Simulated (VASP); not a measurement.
# KMnF3 (Pm-3m) in VASP: further runs

Runs on KMnF3. Level: PBEsol+U. Tasks: single point.

All numbers are computed with VASP 6.6.1; they aren't measurements. Logs are shortened: lines on timing, memory, paths and dates and some standing lists are left out, and cuts for length are marked.

**1. The cell of the first run**

The structure is cubic, space group Pm-3m (No. 221). Conventional cell: a = 4.187 Å, b = 4.187 Å, c = 4.187 Å, α = 90.00°, β = 90.00°, γ = 90.00°. Within 3.9 Å of K (site symmetry m-3m) lie 12 F at 2.96 Å and 8 Mn at 3.63 Å. Mn (site symmetry m-3m) has 6 F at 2.09 Å within 2.8 Å. Within 2.8 Å of F (site symmetry 4/mmm) lie 2 Mn at 2.09 Å.

**2. Single point, PBEsol+U, collinear spin, ferromagnetic start**

INCAR

```
ALGO = Normal
EDIFF = 1E-7
ENCUT = 520
GGA = PS
ISIF = 2
ISMEAR = 0
ISPIN = 2
LASPH = True
LCHARG = True
LDAU = True
LDAUJ = 0 0 0
LDAUL = -1 2 -1
LDAUPRINT = 1
LDAUTYPE = 2
LDAUU = 0 4 0
LELF = True
LMAXMIX = 4
LORBIT = 11
LREAL = False
LVHAR = True
LWAVE = False
MAGMOM = 0 5 0 0 0
NBANDS = 34
NELM = 150
PREC = Accurate
SIGMA = 0.05
```

KPOINTS

```
k-points
0
Gamma
  5 5 5
```

POSCAR

```
KMnF3
1.0
    4.1868998500      0.0000000000      0.0000000000
    0.0000000000      4.1868998500      0.0000000000
    0.0000000000      0.0000000000      4.1868998500
K Mn F
1 1 3
Direct
    0.5000000000      0.5000000000      0.5000000000
    0.0000000000      0.0000000000      0.0000000000
    0.5000000000      0.0000000000      0.0000000000
    0.0000000000      0.5000000000      0.0000000000
    0.0000000000      0.0000000000      0.5000000000
```

Potentials or basis: VASP PAW PBE potentials, release 64 (K_sv, Mn_pv, F).

Command:

```sh
$ cat potpaw_PBE.64/K_sv/POTCAR potpaw_PBE.64/Mn_pv/POTCAR potpaw_PBE.64/F/POTCAR > POTCAR
$ mpirun -np 1 vasp_std > vasp.out
```

OUTCAR:

```text
EDIFF = 1E-7
   ENCUT = 520
   GGA = PS
   ISIF = 2
   ISMEAR = 0
   ISPIN = 2
   LASPH = True
   LORBIT = 11
   LREAL = False
   NELM = 150
   PREC = Accurate

 ion  position               nearest neighbor table
   1  0.500  0.500  0.500-
   2  0.000  0.000  0.000-   3 2.09   4 2.09   5 2.09   5 2.09   4 2.09   3 2.09
   3  0.500  0.000  0.000-   2 2.09   2 2.09
   4  0.000  0.500  0.000-   2 2.09   2 2.09
   5  0.000  0.000  0.500-   2 2.09   2 2.09

  LATTYP: Found a simple cubic cell.
 ALAT       =     4.1868998500

  Lattice vectors:

 A1 = (   4.1868998500,   0.0000000000,   0.0000000000)
 A2 = (   0.0000000000,   4.1868998500,   0.0000000000)
 A3 = (   0.0000000000,   0.0000000000,   4.1868998500)

Analysis of symmetry for initial positions (statically):
=====================================================================
 Subroutine PRICEL returns:
 Original cell was already a primitive cell.

 Routine SETGRP: Setting up the symmetry group for a
 simple cubic supercell.

 Subroutine GETGRP returns: Found 48 space group operations
 (whereof 48 operations were pure point group operations)
 out of a pool of 48 trial point group operations.

The static configuration has the point symmetry O_h .

Analysis of symmetry for dynamics (positions and initial velocities):
=====================================================================
 Subroutine PRICEL returns:
 Original cell was already a primitive cell.

 Routine SETGRP: Setting up the symmetry group for a
 simple cubic supercell.

 Subroutine GETGRP returns: Found 48 space group operations
 (whereof 48 operations were pure point group operations)
 out of a pool of 48 trial point group operations.

The dynamic configuration has the point symmetry O_h .

Analysis of structural, dynamic, and magnetic symmetry:
=====================================================================
 Subroutine PRICEL returns:
 Original cell was already a primitive cell.

 Routine SETGRP: Setting up the symmetry group for a
 simple cubic supercell.

 Subroutine GETGRP returns: Found 48 space group operations
 (whereof 48 operations were pure point group operations)
 out of a pool of 48 trial point group operations.

The overall configuration has the point symmetry O_h .

 Subroutine INISYM returns: Found 48 space group operations
 (whereof 48 operations are pure point group operations),
 and found     1 'primitive' translations

----------------------------------------------------------------------------------------

                                     Primitive cell

  volume of cell :      73.3969

  direct lattice vectors                    reciprocal lattice vectors
     4.186899850  0.000000000  0.000000000     0.238840201  0.000000000  0.000000000
     0.000000000  4.186899850  0.000000000     0.000000000  0.238840201  0.000000000
     0.000000000  0.000000000  4.186899850     0.000000000  0.000000000  0.238840201

  length of vectors
     4.186899850  4.186899850  4.186899850     0.238840201  0.238840201  0.238840201

  position of ions in fractional coordinates (direct lattice)
     0.500000000  0.500000000  0.500000000
     0.000000000  0.000000000  0.000000000
     0.500000000  0.000000000  0.000000000
     0.000000000  0.500000000  0.000000000
     0.000000000  0.000000000  0.500000000

  ion indices of the primitive-cell ions
   primitive index   ion index
                 1           1
                 2           2
                 3           3
[... 75 lines left out ...]
   EFERMI_NEDOS =   21; number of points for ismear=-14 and -15
   IALGO  =     38    algorithm
   IMIX   =      4    mixing-type and parameters
     AMIX     =   0.40;   BMIX     =  1.00
     AMIX_MAG =   1.60;   BMIX_MAG =  1.00
  volume/ion in A,a.u.               =      14.68        99.06
  Fermi-wavevector in a.u.,A,eV,Ry     =   1.369846  2.588634 25.531034  1.876478
  Thomas-Fermi vector in A             =   2.495685
   LORBIT       =     11    0 simple, 1 ext, 2 COOP (PROOUT), +10 PAW based schemes
 LDA+U is selected, type is set to LDAUTYPE =  2
   angular momentum for each species LDAUL =    -1    2   -1
   U (eV)           for each species LDAUU =   0.0  4.0  0.0
   J (eV)           for each species LDAUJ =   0.0  0.0  0.0
   GGA     = PS    functional components
   LHFCALC =     F    Hartree Fock is set to
   AEXX    =    0.0000 exact exchange contribution
   IVDW    =     0    specifies the selected vdW correction
   LEPSILON=     F    determine dielectric tensor
   LRPA    =     F    only Hartree local field effects (RPA)
 spin polarized calculation
 Gauss-broadening in eV      SIGMA  =   0.05
  energy-cutoff  :      520.00
  volume of cell :       73.40
 maximum number of plane-waves:      1993
 NGX is ok and might be reduce to    32
   NGX = 15   NGY = 15   NGZ = 15

atom =   2  type =  2  l = 2

 onsite density matrix

spin component  1

  0.9464 -0.0000  0.0000  0.0000  0.0000
 -0.0000  0.9464 -0.0000  0.0000 -0.0000
  0.0000 -0.0000  0.9869 -0.0000  0.0000
  0.0000  0.0000 -0.0000  0.9464  0.0000
  0.0000 -0.0000  0.0000  0.0000  0.9869

spin component  2

  0.0167  0.0000 -0.0000 -0.0000  0.0000
  0.0000  0.0167  0.0000  0.0000  0.0000
 -0.0000  0.0000  0.0650 -0.0000 -0.0000
 -0.0000  0.0000 -0.0000  0.0167 -0.0000
  0.0000  0.0000 -0.0000 -0.0000  0.0650

 occupancies and eigenvectors

  o =  0.0167  v =  0.0000  0.0000  0.0000  0.0000  0.0000  1.0000  0.0000  0.0000  0.0000  0.0000      0.0000  0.0000  0.0000  0.0000  0.0000  0.0000  0.0000  0.0000  0.0000  0.0000
  o =  0.0167  v =  0.0000  0.0000  0.0000  0.0000  0.0000  0.0000 -1.0000 -0.0000  0.0061  0.0000      0.0000  0.0000  0.0000  0.0000  0.0000  0.0000  0.0000  0.0000  0.0000  0.0000
  o =  0.0167  v =  0.0000  0.0000  0.0000  0.0000  0.0000  0.0000 -0.0061  0.0000 -1.0000  0.0000      0.0000  0.0000  0.0000  0.0000  0.0000  0.0000  0.0000  0.0000  0.0000  0.0000
  o =  0.0650  v =  0.0000  0.0000  0.0000  0.0000  0.0000  0.0000  0.0000  0.0566  0.0000  0.9984      0.0000  0.0000  0.0000  0.0000  0.0000  0.0000  0.0000  0.0000  0.0000  0.0000
  o =  0.0650  v =  0.0000  0.0000  0.0000  0.0000  0.0000  0.0000  0.0000 -0.9984 -0.0000  0.0566      0.0000  0.0000  0.0000  0.0000  0.0000  0.0000  0.0000  0.0000  0.0000  0.0000
  o =  0.9464  v =  0.0000 -0.5186  0.0000  0.8550  0.0000  0.0000  0.0000  0.0000  0.0000  0.0000      0.0000  0.0000  0.0000  0.0000  0.0000  0.0000  0.0000  0.0000  0.0000  0.0000
  o =  0.9464  v =  0.0000 -0.8550  0.0000 -0.5186  0.0000  0.0000  0.0000  0.0000  0.0000  0.0000      0.0000  0.0000  0.0000  0.0000  0.0000  0.0000  0.0000  0.0000  0.0000  0.0000
  o =  0.9464  v =  1.0000  0.0000  0.0000  0.0000  0.0000  0.0000  0.0000  0.0000  0.0000  0.0000      0.0000  0.0000  0.0000  0.0000  0.0000  0.0000  0.0000  0.0000  0.0000  0.0000
  o =  0.9869  v =  0.0000 -0.0000 -0.9995  0.0000  0.0327  0.0000  0.0000  0.0000  0.0000  0.0000      0.0000  0.0000  0.0000  0.0000  0.0000  0.0000  0.0000  0.0000  0.0000  0.0000
  o =  0.9869  v =  0.0000  0.0000  0.0327  0.0000  0.9995  0.0000  0.0000  0.0000  0.0000  0.0000      0.0000  0.0000  0.0000  0.0000  0.0000  0.0000  0.0000  0.0000  0.0000  0.0000

 number of electron      42.9999947 magnetization       4.9999987

 Free energy of the ion-electron system (eV)
  ---------------------------------------------------
  ext. energy  EPLUGINS =         0.00000000
  ---------------------------------------------------
  free energy    TOTEN  =       -28.44266331 eV

  energy without entropy =      -28.44266331  energy(sigma->0) =      -28.44266331

 E-fermi :   1.8453     XC(G=0):  -9.6630

 val. band max:        1.5564785524   @ k =   0.4000   0.4000   0.0000
 cond. band min:       4.1790757517   @ k =   0.0000   0.0000   0.0000
 fundamental gap:      2.6225971992
 Fermi energy:         1.8452963014

 spin component 1

 k-point     1 :       0.0000    0.0000    0.0000
  band No.  band energies     occupation
      1     -47.1389      1.00000
      2     -47.1389      1.00000
      3     -47.1389      1.00000
      4     -27.4897      1.00000
      5     -21.4617      1.00000
      6     -21.0494      1.00000
[... 349 lines left out ...]
     32      12.2554      0.00000
     33      12.7440      0.00000
 Fermi energy:         1.8452963014

 spin component 2

 k-point     1 :       0.0000    0.0000    0.0000
  band No.  band energies     occupation
      1     -42.1641      1.00000
      2     -42.1641      1.00000
      3     -42.1641      1.00000
      4     -27.4896      1.00000
      5     -21.3381      1.00000
      6     -20.8865      1.00000
[... 349 lines left out ...]
     32      12.6238      0.00000
     33      12.9812      0.00000
 [bands above 33 left out]

------------------------ aborting loop because EDIFF is reached ----------------------------------------

  FORCE on cell =-STRESS in cart. coord.  units (eV):
  Direction    XX          YY          ZZ          XY          YZ          ZX
  --------------------------------------------------------------------------------------
  -------------------------------------------------------------------------------------
  Total        0.1892900      0.1892900      0.1892900      0.0000000     -0.0000000      0.0000000
  in kB        4.1320031      4.1320031      4.1320031      0.0000000     -0.0000000      0.0000000
  external PRESSURE =       4.1320031 kB  Pullay stress =       0.0000000 kB

 VOLUME and BASIS-vectors are now :
 -----------------------------------------------------------------------------
  energy-cutoff  :      520.00
  volume of cell :       73.40
      direct lattice vectors                 reciprocal lattice vectors
     4.186899850  0.000000000  0.000000000     0.238840201  0.000000000  0.000000000
     0.000000000  4.186899850  0.000000000     0.000000000  0.238840201  0.000000000
     0.000000000  0.000000000  4.186899850     0.000000000  0.000000000  0.238840201

 POSITION                                       TOTAL-FORCE (eV/Angst)
 -----------------------------------------------------------------------------------
      2.09345      2.09345      2.09345         0.000000      0.000000      0.000000
      0.00000      0.00000      0.00000         0.000000      0.000000      0.000000
      2.09345      0.00000      0.00000         0.000000      0.000000      0.000000
      0.00000      2.09345      0.00000         0.000000      0.000000      0.000000
      0.00000      0.00000      2.09345         0.000000      0.000000      0.000000
 -----------------------------------------------------------------------------------
    total drift:                                0.000000      0.000000     -0.000000

  FREE ENERGIE OF THE ION-ELECTRON SYSTEM (eV)
  ---------------------------------------------------
  free  energy   TOTEN  =       -28.4426633080 eV

  energy  without entropy=      -28.4426633080  energy(sigma->0) =      -28.44266331

 total charge

# of ion       s       p       d       tot
------------------------------------------
    1        1.951   5.569   0.019   7.539
    2        0.180   6.171   4.973  11.323
    3        1.730   4.358   0.000   6.088
    4        1.730   4.358   0.000   6.088
    5        1.730   4.358   0.000   6.088
--------------------------------------------------
tot          7.321  24.813   4.992  37.126

 magnetization (x)

# of ion       s       p       d       tot
------------------------------------------
    1       -0.000   0.000  -0.000   0.000
    2        0.025   0.026   4.623   4.673
    3        0.005   0.038   0.000   0.043
    4        0.005   0.038   0.000   0.043
    5        0.005   0.038   0.000   0.043
--------------------------------------------------
tot          0.040   0.139   4.623   4.802
```

It took 27 s on 1 thread of Intel Xeon Platinum 8559C (Emerald Rapids), shared host; peak memory 0.21 GiB.

Results:

```
Free energy                                           : -28.4427 eV
Pressure                                              : 0.4 GPa
Band gap on the k mesh                                : 2.62 eV (least direct gap 5.05 eV)
Net moment                                            : 5.00 μB per cell
Site moments                                          : K +0.00; Mn +4.67; F +0.04 μB
Valence electrons inside the program's atomic spheres : K 7.54; Mn 11.32; F 6.09
```

Levels at points of the mesh, in eV from the valence-band top:
Spin up:
```tsv
k point	band 22	band 23	band 24	band 25	band 26	band 27
(0.00, 0.00, 0.00)	-2.94	-2.48	-2.48	2.62	6.53	6.53
```
Spin down:
| k point | band 17 | band 18 | band 19 | band 20 | band 21 | band 22 |
| --- | --- | --- | --- | --- | --- | --- |
| (0.00, 0.00, 0.00) | -3.58 | -3.58 | -3.58 | 3.19 | 4.61 | 4.61 |

Eigenvalues of the final occupation matrices:
| site | spin | trace | eigenvalues |
| --- | --- | --- | --- |
| site 2 d | 1 | 4.81 | 0.95 0.95 0.95 0.99 0.99 |
| site 2 d | 2 | 0.18 | 0.02 0.02 0.02 0.07 0.07 |

Caveat: the PAW data sets were made with another functional, which shifts forces and pressure a little; an odd mesh through Γ misses points on the zone boundary, where band edges can lie; a cell with one magnetic atom can't hold antiferromagnetic order, which such compounds often take.

**3. Single point, PBEsol+U, collinear spin, ferromagnetic start**

INCAR

```
SYSTEM = KMnF3
ALGO = Normal ; EDIFF = 1E-6
ENCUT = 520 ; GGA = PS
ISIF = 2 ; ISMEAR = 0
ISPIN = 2 ; LASPH = .True.
LCHARG = .True. ; LDAU = .True.
LDAUJ = 0 0 0 ; LDAUL = -1 2 -1
LDAUPRINT = 1 ; LDAUTYPE = 2
LDAUU = 0 4 0 ; LELF = .True.
LMAXMIX = 4 ; LORBIT = 11
LREAL = .False. ; LVHAR = .True.
LWAVE = .False. ; MAGMOM = 0 2.76 -0.02 -0.02 0.07
NBANDS = 34 ; NELM = 150
PREC = Accurate ; SIGMA = 0.05
```

KPOINTS

```
k-points
0
Gamma
  5 5 5
  0 0 0
```

POSCAR is that of step 2.

Potentials or basis: VASP PAW PBE potentials, release 64 (K_sv, Mn_pv, F).

Command:

```sh
$ cat potpaw_PBE.64/K_sv/POTCAR potpaw_PBE.64/Mn_pv/POTCAR potpaw_PBE.64/F/POTCAR > POTCAR
$ mpirun -np 1 vasp_std > vasp.out
```

Wall time 37 s (1 thread of Intel Xeon Platinum 8559C (Emerald Rapids), shared host); peak memory 0.23 GiB.

Results (log left out):

```yaml
Free_energy: -28.4427 eV
Pressure: 0.4 GPa
Band_gap_on_the_k_mesh: 2.62 eV (least direct gap 5.05 eV)
Net_moment: 5.00 μB per cell
Site_moments: K +0.00; Mn +4.67; F +0.04 μB
Valence_electrons_inside_the_program's_atomic_spheres: K 7.54; Mn 11.32; F 6.09
```

Levels at points of the mesh, in eV from the valence-band top:
Spin up:
| k point | band 20 | band 21 | band 22 | band 23 | band 24 | band 25 | band 26 | band 27 | band 28 | band 29 |
| --- | --- | --- | --- | --- | --- | --- | --- | --- | --- | --- |
| (0.00, 0.00, 0.00) | -2.94 | -2.94 | -2.94 | -2.48 | -2.48 | 2.62 | 6.53 | 6.53 | 8.85 | 8.85 |
Spin down:
| k point | band 16 | band 17 | band 18 | band 19 | band 20 | band 21 | band 22 | band 23 |
| --- | --- | --- | --- | --- | --- | --- | --- | --- |
| (0.00, 0.00, 0.00) | -3.76 | -3.58 | -3.58 | -3.58 | 3.19 | 4.61 | 4.61 | 4.61 |

Eigenvalues of the final occupation matrices:
```tsv
site	spin	trace	eigenvalues
site 2 d	1	4.81	0.95 0.95 0.95 0.99 0.99
site 2 d	2	0.18	0.02 0.02 0.02 0.07 0.07
```

Caveat: the PAW data sets were made with another functional, which shifts forces and pressure a little; an odd mesh through Γ misses points on the zone boundary, where band edges can lie; a cell with one magnetic atom can't hold antiferromagnetic order, which such compounds often take.
